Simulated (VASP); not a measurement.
# Ta3Ru (Cmmm) in VASP: notebook

The runs below take Ta3Ru through single point, with PBEsol.

Program: VASP 6.6.1. These are calculated values, not measurements. Logs are shortened: lines on timing, memory, paths and dates and some standing lists are left out, and cuts for length are marked.

**1. The cell of the first run**

Symmetry: Cmmm, No. 65, orthorhombic system. The conventional cell has a = 3.269 Å, b = 4.636 Å, c = 8.615 Å, α = 90.00°, β = 90.00°, γ = 90.00°. Ta (site symmetry mm2) has 4 Ru at 2.61 to 3.09 Å and 10 Ta at 2.80 to 3.27 Å within 3.4 Å. Within 3.7 Å of Ta (site symmetry mmm) lie 14 Ta at 2.80 to 3.27 Å. Ru (site symmetry mmm) has 8 Ta at 2.61 to 3.09 Å and 6 Ru at 2.84 to 3.27 Å within 3.4 Å.

**2. Single point, PBEsol (strain +0.000 along x and y, -0.015 along z)**

Input file INCAR:

```
PREC = Accurate ; ENCUT = 520
EDIFF = 1E-6 ; ISMEAR = 0
SIGMA = 0.15 ; LREAL = False
LASPH = True ; NELM = 60
ALGO = Fast ; ISIF = 2
LWAVE = False ; LCHARG = True
GGA = PS ; LELF = True
LVHAR = True ; NBANDS = 32
```

Input file KPOINTS:

```
regular mesh
0
Gamma
  18 18 6
```

Input file POSCAR:

```
Ta3Ru
1.0
    1.6346222921     -2.3180469502      0.0000000000
    1.6346222921      2.3180469502      0.0000000000
    0.0000000000      0.0000000000      8.6145857293
Ta Ru
3 1
Direct
    0.5000000000      0.5000000000      0.7635524492
    0.0000000000      0.0000000000      0.5000000000
    0.5000000000      0.5000000000      0.2364475508
    0.0000000000      0.0000000000      0.0000000000
```

Potentials or basis: VASP PAW PBE potentials, release 64 (Ta_pv, Ru_pv).

Command:

```sh
> cat potpaw_PBE.64/Ta_pv/POTCAR potpaw_PBE.64/Ru_pv/POTCAR > POTCAR
> mpirun -np 1 vasp_std > vasp.out
```

OUTCAR:

```text
PREC = Accurate
   ENCUT = 520
   EDIFF = 1E-6
   ISMEAR = 0
   LREAL = False
   LASPH = True
   NELM = 60
   ISIF = 2
   GGA = PS

 ion  position               nearest neighbor table
   1  0.500  0.500  0.764-   4 2.61   4 2.61   2 2.80   2 2.80   4 3.09   4 3.09   2 3.24   2 3.24

   2  0.000  0.000  0.500-   1 2.80   3 2.80   1 2.80   3 2.80   1 3.24   3 3.24   1 3.24   3 3.24

   3  0.500  0.500  0.236-   4 2.61   4 2.61   2 2.80   2 2.80   4 3.09   4 3.09   2 3.24   2 3.24

   4  0.000  0.000  0.000-   1 2.61   3 2.61   1 2.61   3 2.61   1 3.09   3 3.09   1 3.09   3 3.09

  LATTYP: Found a base centered orthorhombic cell.
 ALAT       =     3.2692445842
 B/A-ratio  =     1.4180933182
 C/A-ratio  =     2.6350386175

  Lattice vectors:

 A1 = (   1.6346222921,  -2.3180469502,   0.0000000000)
 A2 = (   1.6346222921,   2.3180469502,   0.0000000000)
 A3 = (   0.0000000000,   0.0000000000,   8.6145857293)

Analysis of symmetry for initial positions (statically):
=====================================================================
 Subroutine PRICEL returns:
 Original cell was already a primitive cell.

 Routine SETGRP: Setting up the symmetry group for a
 base centered orthorhombic supercell.

 Subroutine GETGRP returns: Found  8 space group operations
 (whereof  8 operations were pure point group operations)
 out of a pool of  8 trial point group operations.

The static configuration has the point symmetry D_2h.

Analysis of symmetry for dynamics (positions and initial velocities):
=====================================================================
 Subroutine PRICEL returns:
 Original cell was already a primitive cell.

 Routine SETGRP: Setting up the symmetry group for a
 base centered orthorhombic supercell.

 Subroutine GETGRP returns: Found  8 space group operations
 (whereof  8 operations were pure point group operations)
 out of a pool of  8 trial point group operations.

The dynamic configuration has the point symmetry D_2h.

 Subroutine INISYM returns: Found  8 space group operations
 (whereof  8 operations are pure point group operations),
 and found     1 'primitive' translations

----------------------------------------------------------------------------------------

                                     Primitive cell

  volume of cell :      65.2836

  direct lattice vectors                    reciprocal lattice vectors
     1.634622292 -2.318046950  0.000000000     0.305881060 -0.215698824  0.000000000
[... 91 lines left out ...]
   LREAL  =      F    real-space projection
   EDIFFG = 0.1E-04   stopping-criterion for IOM
   NSW    =      0    number of steps for IOM
   IBRION =     -1    ionic relax: 0-MD 1-quasi-New 2-CG
   NFREE  =      0    steps in history (QN), initial steepest desc. (CG)
   ISIF   =      2    stress and relaxation
   ISYM   =      2    0-nonsym 1-usesym 2-fastsym
   POTIM  = 0.5000    time-step for ionic-motion
   TEBEG  =    0.0;   TEEND  =   0.0 temperature during run
   PSTRESS=    0.0 pullay stress
   NELECT =      47.0000    total number of electrons
   NUPDOWN=      -1.0000    fix difference up-down
   EMIN   =  10.00;   EMAX   =-10.00  energy-range for DOS
   EFERMI =   0.00;   METHOD = LEGACY
   ISMEAR =     0;   SIGMA  =   0.15  broadening in eV -4-tet -1-fermi 0-gaus
   EFERMI_NEDOS =   21; number of points for ismear=-14 and -15
   IALGO  =     68    algorithm
   IMIX   =      4    mixing-type and parameters
     AMIX     =   0.40;   BMIX     =  1.00
     AMIX_MAG =   1.60;   BMIX_MAG =  1.00
  volume/ion in A,a.u.               =      16.32       110.14
  Fermi-wavevector in a.u.,A,eV,Ry     =   1.467257  2.772713 29.291197  2.152842
  Thomas-Fermi vector in A             =   2.582896
   LORBIT       =      0    0 simple, 1 ext, 2 COOP (PROOUT), +10 PAW based schemes
   GGA     = PS    functional components
   LHFCALC =     F    Hartree Fock is set to
   AEXX    =    0.0000 exact exchange contribution
   IVDW    =     0    specifies the selected vdW correction
   LEPSILON=     F    determine dielectric tensor
   LRPA    =     F    only Hartree local field effects (RPA)
 non-spin polarized calculation
 RMM-DIIS sequential band-by-band and
 Gauss-broadening in eV      SIGMA  =   0.15
  energy-cutoff  :      520.00
  volume of cell :       65.28
 maximum number of plane-waves:      1777
 NGX is ok and might be reduce to    24
   NGX = 11   NGY = 11   NGZ = 33

 number of electron      47.0000003 magnetization

 Free energy of the ion-electron system (eV)
  ---------------------------------------------------
  ext. energy  EPLUGINS =         0.00000000
  ---------------------------------------------------
  free energy    TOTEN  =       -48.20215375 eV

  energy without entropy =      -48.15892899  energy(sigma->0) =      -48.18054137

 E-fermi :   7.3449     XC(G=0): -13.2283

 val. band max:        7.3445320051   @ k =  -0.1667   0.1667   0.0000
 cond. band min:       7.3458605809   @ k =   0.3889   0.2222   0.0000
 fundamental gap:      0.0013285758
 Fermi energy:         7.3448831634

 k-point     1 :       0.0000    0.0000    0.0000
  band No.  band energies     occupation
      1     -35.5301      2.00000
      2     -35.3014      2.00000
      3     -35.0894      2.00000
      4     -26.9821      2.00000
      5     -26.6845      2.00000
      6     -26.2506      2.00000
[... 829 lines left out ...]
     31      10.7913      0.00000
     32      11.2079      0.00000

 [... further k-points ...]

------------------------ aborting loop because EDIFF is reached ----------------------------------------

  FORCE on cell =-STRESS in cart. coord.  units (eV):
  Direction    XX          YY          ZZ          XY          YZ          ZX
  --------------------------------------------------------------------------------------
  -------------------------------------------------------------------------------------
  Total        1.8000169      0.8929132      2.5399215     -0.0000000      0.0000000      0.0000000
  in kB       44.1756689     21.9137037     62.3342649     -0.0000000      0.0000000      0.0000000
  external PRESSURE =      42.8078791 kB  Pullay stress =       0.0000000 kB

 VOLUME and BASIS-vectors are now :
 -----------------------------------------------------------------------------
  energy-cutoff  :      520.00
  volume of cell :       65.28
      direct lattice vectors                 reciprocal lattice vectors
     1.634622292 -2.318046950  0.000000000     0.305881060 -0.215698824  0.000000000
     1.634622292  2.318046950  0.000000000     0.305881060  0.215698824  0.000000000
     0.000000000  0.000000000  8.614585729     0.000000000  0.000000000  0.116082193

 POSITION                                       TOTAL-FORCE (eV/Angst)
 -----------------------------------------------------------------------------------
      1.63462      0.00000      6.57769         0.000000     -0.000000     -0.060964
      0.00000      0.00000      4.30729         0.000000     -0.000000      0.000000
      1.63462      0.00000      2.03690        -0.000000     -0.000000      0.060964
      0.00000      0.00000      0.00000         0.000000      0.000000      0.000000
 -----------------------------------------------------------------------------------
    total drift:                                0.000000     -0.000000     -0.000000

  FREE ENERGIE OF THE ION-ELECTRON SYSTEM (eV)
  ---------------------------------------------------
  free  energy   TOTEN  =       -48.2021537521 eV

  energy  without entropy=      -48.1589289897  energy(sigma->0) =      -48.18054137
```

OSZICAR:

```text
N       E                     dE             d eps       ncg     rms          rms(c)
DAV:   1     0.480272087288E+03    0.48027E+03   -0.25907E+04 23312   0.154E+03
DAV:   2    -0.329133467021E+02   -0.51319E+03   -0.49525E+03 25992   0.474E+02
DAV:   3    -0.505860573307E+02   -0.17673E+02   -0.17036E+02 28800   0.847E+01
[... 14 lines left out ...]
RMM:  18    -0.482021538508E+02    0.50437E-07   -0.41258E-05 30544   0.336E-02    0.997E-03
RMM:  19    -0.482021548592E+02   -0.10085E-05   -0.81198E-06 26719   0.153E-02    0.944E-03
RMM:  20    -0.482021558665E+02   -0.10073E-05   -0.24908E-06 19874   0.914E-03    0.935E-03
RMM:  21    -0.482021540268E+02    0.18398E-05   -0.22161E-06 18605   0.896E-03    0.261E-03
RMM:  22    -0.482021537521E+02    0.27463E-06   -0.70851E-07 15261   0.436E-03
   1 F= -.48202154E+02 E0= -.48180541E+02  d E =-.432248E-01
```

stdout:

```text
POSCAR found type information on POSCAR TaRu
 POSCAR found :  2 types and       4 ions
 scaLAPACK will be used
 -----------------------------------------------------------------------------
|                                                                             |
|                                                                             |
|     You enforced a specific xc type in the INCAR file but a different       |
|     I HOPE YOU KNOW WHAT YOU ARE DOING!                                     |
|                                                                             |
 -----------------------------------------------------------------------------

 LDA part: xc-table for (Slater+PW92), standard interpolation
 POSCAR, INCAR and KPOINTS ok, starting setup
 FFT: planning ... GRIDC
 FFT: planning ... GRID_SOFT
 FFT: planning ... GRID
 WAVECAR not read
 entering main loop
```

Wall time 6.8 min (1 thread of Intel Xeon 6975P-C (Granite Rapids), shared host); peak memory 0.69 GiB.

What came out:

```yaml
Free_energy: -48.2022 eV
Pressure: 4.3 GPa
Largest_force: 0.061 eV/Å
Band_gap_on_the_k_mesh: zero (an odd number of electrons rules out a gap without spin polarisation)
```

Forces on the atoms (eV/Å):
```
Ta   0.000  0.000 -0.061
Ta   0.000  0.000  0.000
Ta   0.000  0.000  0.061
Ru   0.000  0.000  0.000
```

Levels at points of the mesh, in eV from the Fermi level:
```csv
k point,band 20,band 21,band 22,band 23,band 24,band 25,band 26,band 27,band 28,band 29
"(0.00, 0.00, 0.00)",-1.37,-1.06,-0.92,-0.50,-0.03,0.39,1.03,1.92,2.46,2.87
"(0.50, 0.00, 0.00)",-1.71,-1.39,-1.16,-0.06,0.13,1.41,1.56,2.98,3.27,3.70
"(0.50, 0.50, 0.00)",-2.64,-0.11,-0.11,0.57,1.13,1.13,1.80,3.66,4.25,5.13
"(0.00, 0.00, 0.50)",-1.44,-0.50,-0.47,-0.39,0.11,0.40,0.96,1.15,1.17,3.24
"(0.50, 0.00, 0.50)",-1.65,-0.67,-0.53,-0.15,0.36,0.38,0.68,3.30,3.48,3.59
"(0.50, 0.50, 0.50)",-1.34,-0.64,-0.52,0.72,1.13,2.67,3.07,3.16,3.81,4.49
```

Caveat: the cell differs from its parent crystal (strain +0.000 along x and y, -0.015 along z); the cell stands under pressure; the PAW data sets were made with another functional, which shifts forces and pressure a little; spin-orbit coupling is left out, which moves the levels of the heavy elements.

(Part 1 of 2 ends here.)
